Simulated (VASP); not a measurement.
Write the native input for VASP 6.6.1 that does the following.

```yaml
Task: single point
Functional: PBE
Potentials_or_basis: VASP PAW PBE potentials, release 64 (La, Ni, C)
Cutoff: 520 eV
k_mesh: 4 × 4 × 4
Occupations: fermi-dirac, width 0.05 eV
Spin: collinear spin, ferromagnetic start
Starting_moments: "[0.0, 1.0, 0.0, 0.0] μB"
Dipole_correction: no
Further_INCAR_settings: ALGO = Fast; EDIFF = 1e-06; NBANDS = 26
```

The structure of LaNiC2 lies in POSCAR:

```
LaNiC2
1.0
    3.9968026200      0.0000000000      0.0000000000
    0.0000000000      2.2694031300      3.0597332000
    0.0000000000     -2.2694031300      3.0597332000
La Ni C
1 1 2
Direct
    0.0000000000      0.0005396900      0.0005396900
    0.5000000000      0.6115784400      0.6115784400
    0.5000000000      0.1518024500      0.4510784200
    0.5000000000      0.4510784200      0.1518024500
```

The input as run:

INCAR

```
ALGO = Fast
EDIFF = 1E-6
ENCUT = 520
GGA = PE
ISIF = 2
ISMEAR = -1
ISPIN = 2
LASPH = True
LCHARG = True
LELF = True
LMAXMIX = 6
LORBIT = 11
LREAL = False
LVHAR = True
LWAVE = False
MAGMOM = 0 1 0 0
NBANDS = 26
NELM = 150
PREC = Accurate
SIGMA = 0.05
```

KPOINTS

```
k-points
0
Gamma
  4 4 4
```

Potentials or basis: VASP PAW PBE potentials, release 64 (La, Ni, C).

Command:

```bash
$ cat potpaw_PBE.64/La/POTCAR potpaw_PBE.64/Ni/POTCAR potpaw_PBE.64/C/POTCAR > POTCAR
$ mpirun -np 1 vasp_std > vasp.out
```

It gave:

```
Pressure                                              : 1.6 GPa
Largest force                                         : 0.180 eV/Å
Net moment                                            : 0.00 μB per cell
Valence electrons inside the program's atomic spheres : La 8.59; Ni 9.55; C 2.46
```

Caveat: the k points lie up to 0.43 Å⁻¹ apart.

Run time: 2.1 min on 1 thread of Intel(R) Xeon(R) 6975P-C (Granite Rapids), on a shared host, peak memory 0.23 GiB.
